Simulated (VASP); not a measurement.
# LuBi2BrO4 (P4/mmm) in VASP: further runs, part 2 of 2

VASP 6.6.1. The steps go on from the part before.

**3. Single point, PBEsol**

This run uses another cell than the first one, of 16.70 Å³/atom.

Input file INCAR:

```
SYSTEM = LuBi2BrO4
PREC     = Accurate       ! precision mode
ENCUT    = 520            ! plane-wave cutoff, eV
EDIFF    = 1E-6           ! SCF threshold, eV
ISMEAR   = 0              ! smearing method
SIGMA    = 0.02           ! smearing width, eV
LREAL    = .FALSE.        ! projectors in reciprocal space
LASPH    = .TRUE.         ! aspherical terms in the spheres
NELM     = 60             ! most SCF steps
ALGO     = Normal         ! electronic algorithm
ISIF     = 2              ! what is computed and relaxed
LWAVE    = .FALSE.        ! write WAVECAR
LCHARG   = .TRUE.         ! write CHGCAR
GGA      = PS             ! functional
LELF     = .TRUE.         ! ELF
LVHAR    = .TRUE.       
NBANDS   = 53             ! bands
```

Input file KPOINTS:

```
regular mesh
0
G
  6 6 4
  0 0 0
```

Input file POSCAR:

```
LuBi2BrO4
1.0
    3.8351191813      0.0000000000      0.0000000000
    0.0000000000      3.8351191813      0.0000000000
    0.0000000000      0.0000000000      9.0834251354
Lu Bi Br O
1 2 1 4
Direct
    0.0000000000      0.0000000000      0.0000000000
    0.5000000000      0.5000000000      0.7290683954
    0.5000000000      0.5000000000      0.2709316046
    0.0000000000      0.0000000000      0.5000000000
    0.5000000000      0.0000000000      0.8531238793
    0.0000000000      0.5000000000      0.8531238793
    0.5000000000      0.0000000000      0.1468761207
    0.0000000000      0.5000000000      0.1468761207
```

Potentials or basis: VASP PAW PBE potentials, release 64 (Lu, Bi_d, Br, O).

Command:

```bash
cat potpaw_PBE.64/Lu/POTCAR potpaw_PBE.64/Bi_d/POTCAR potpaw_PBE.64/Br/POTCAR potpaw_PBE.64/O/POTCAR > POTCAR
mpirun -np 1 vasp_std > vasp.out
```

OUTCAR:

```text
SYSTEM = LuBi2BrO4
   PREC = Accurate
   ENCUT = 520
   EDIFF = 1E-6
   ISMEAR = 0
   LREAL = .FALSE.
   LASPH = .TRUE.
   NELM = 60
   ISIF = 2
   GGA = PS

 ion  position               nearest neighbor table
   1  0.000  0.000  0.000-   5 2.34   6 2.34   7 2.34   8 2.34   6 2.34   8 2.34   5 2.34   7 2.34
                             2 3.66   3 3.66   2 3.66   3 3.66   2 3.66   3 3.66   2 3.66   3 3.66
   2  0.500  0.500  0.729-   5 2.22   6 2.22   5 2.22   6 2.22   1 3.66   1 3.66   1 3.66   1 3.66

   3  0.500  0.500  0.271-   7 2.22   8 2.22   7 2.22   8 2.22   1 3.66   1 3.66   1 3.66   1 3.66

   4  0.000  0.000  0.500-
   5  0.500  0.000  0.853-   2 2.22   2 2.22   1 2.34   1 2.34
   6  0.000  0.500  0.853-   2 2.22   2 2.22   1 2.34   1 2.34
   7  0.500  0.000  0.147-   3 2.22   3 2.22   1 2.34   1 2.34
   8  0.000  0.500  0.147-   3 2.22   3 2.22   1 2.34   1 2.34

  LATTYP: Found a simple tetragonal cell.
 ALAT       =     3.8351191813
 C/A-ratio  =     2.3684857513

  Lattice vectors:

 A1 = (   3.8351191813,   0.0000000000,   0.0000000000)
[... 195 lines left out ...]
 Fermi energy:         4.6519127145

 k-point     1 :       0.0000    0.0000    0.0000
  band No.  band energies     occupation
      1     -49.2248      2.00000
      2     -20.1461      2.00000
      3     -19.9606      2.00000
      4     -19.9606      2.00000
      5     -17.7374      2.00000
      6     -17.7319      2.00000
[... 1333 lines left out ...]
     52      12.0660      0.00000
     53      12.5228      0.00000

 [... further k-points ...]

------------------------ aborting loop because EDIFF is reached ----------------------------------------

  FORCE on cell =-STRESS in cart. coord.  units (eV):
  Direction    XX          YY          ZZ          XY          YZ          ZX
  --------------------------------------------------------------------------------------
  -------------------------------------------------------------------------------------
  Total        0.2750819      0.2750819      0.2387170      0.0000000     -0.0000000      0.0000000
  in kB        3.2988706      3.2988706      2.8627712      0.0000000     -0.0000000      0.0000000
  external PRESSURE =       3.1535041 kB  Pullay stress =       0.0000000 kB

 VOLUME and BASIS-vectors are now :
 -----------------------------------------------------------------------------
  energy-cutoff  :      520.00
  volume of cell :      133.60
      direct lattice vectors                 reciprocal lattice vectors
     3.835119181  0.000000000  0.000000000     0.260748090  0.000000000  0.000000000
     0.000000000  3.835119181  0.000000000     0.000000000  0.260748090  0.000000000
     0.000000000  0.000000000  9.083425135     0.000000000  0.000000000  0.110090630

 POSITION                                       TOTAL-FORCE (eV/Angst)
 -----------------------------------------------------------------------------------
      0.00000      0.00000      0.00000         0.000000     -0.000000     -0.000000
      1.91756      1.91756      6.62244        -0.000000      0.000000     -0.073761
      1.91756      1.91756      2.46099        -0.000000      0.000000      0.073761
      0.00000      0.00000      4.54171         0.000000     -0.000000     -0.000000
      1.91756      0.00000      7.74929         0.000000     -0.000000     -0.006536
      0.00000      1.91756      7.74929         0.000000     -0.000000     -0.006536
      1.91756      0.00000      1.33414         0.000000     -0.000000      0.006536
      0.00000      1.91756      1.33414         0.000000     -0.000000      0.006536
 -----------------------------------------------------------------------------------
    total drift:                                0.000000      0.000000     -0.000000

  FREE ENERGIE OF THE ION-ELECTRON SYSTEM (eV)
  ---------------------------------------------------
  free  energy   TOTEN  =       -52.3611739177 eV

  energy  without entropy=      -52.3611739177  energy(sigma->0) =      -52.36117392
```

OSZICAR:

```text
N       E                     dE             d eps       ncg     rms          rms(c)
DAV:   1     0.103949738170E+04    0.10395E+04   -0.39825E+04  4807   0.420E+03
DAV:   2     0.153449762014E+03   -0.88605E+03   -0.84139E+03  3792   0.860E+02
DAV:   3    -0.411792172600E+02   -0.19463E+03   -0.18835E+03  3518   0.251E+02
DAV:   4    -0.599329077896E+02   -0.18754E+02   -0.18531E+02  3888   0.784E+01
DAV:   5    -0.609586455901E+02   -0.10257E+01   -0.10239E+01  5520   0.159E+01    0.177E+01
DAV:   6    -0.520713517224E+02    0.88873E+01   -0.29375E+01  5174   0.726E+01    0.693E+00
DAV:   7    -0.525298395915E+02   -0.45849E+00   -0.77638E+00  4352   0.221E+01    0.527E+00
DAV:   8    -0.525101340484E+02    0.19706E-01   -0.28512E+00  5056   0.204E+01    0.263E+00
DAV:   9    -0.523443584209E+02    0.16578E+00   -0.87757E-01  4899   0.120E+01    0.449E-01
DAV:  10    -0.523600921123E+02   -0.15734E-01   -0.17242E-01  3935   0.232E+00    0.168E-01
DAV:  11    -0.523612073583E+02   -0.11152E-02   -0.11050E-02  5224   0.159E+00    0.168E-01
DAV:  12    -0.523610859721E+02    0.12139E-03   -0.20917E-03  4777   0.813E-01    0.436E-02
DAV:  13    -0.523611674540E+02   -0.81482E-04   -0.65319E-04  3888   0.138E-01    0.134E-02
DAV:  14    -0.523611727174E+02   -0.52634E-05   -0.78962E-05  4579   0.945E-02    0.807E-03
DAV:  15    -0.523611733496E+02   -0.63212E-06   -0.12963E-05  4888   0.798E-02    0.463E-03
DAV:  16    -0.523611739177E+02   -0.56809E-06   -0.36825E-06  3457   0.157E-02
   1 F= -.52361174E+02 E0= -.52361174E+02  d E =-.830146E-41
```

Run time: 7.6 min. Hardware: 1 thread of AMD EPYC 7R43 (Zen 3), shared host; peak memory 0.33 GiB.

Results:

| Item | Value |
| --- | --- |
| Free energy | -52.3612 eV |
| Pressure | 0.3 GPa |
| Largest force | 0.074 eV/Å |
| Band gap on the k mesh | 1.23 eV (least direct gap 1.55 eV) |

Forces in eV/Å, atoms in the order of the input:
```
Lu   0.000  0.000  0.000
Bi   0.000  0.000 -0.074
Bi   0.000  0.000  0.074
Br   0.000  0.000  0.000
O    0.000  0.000 -0.007
O    0.000  0.000 -0.007
O    0.000  0.000  0.007
O    0.000  0.000  0.007
```

Caveat: the PAW data sets were made with another functional, which shifts forces and pressure a little; spin-orbit coupling is left out, which moves the levels of the heavy elements. A k mesh can miss the band edges.
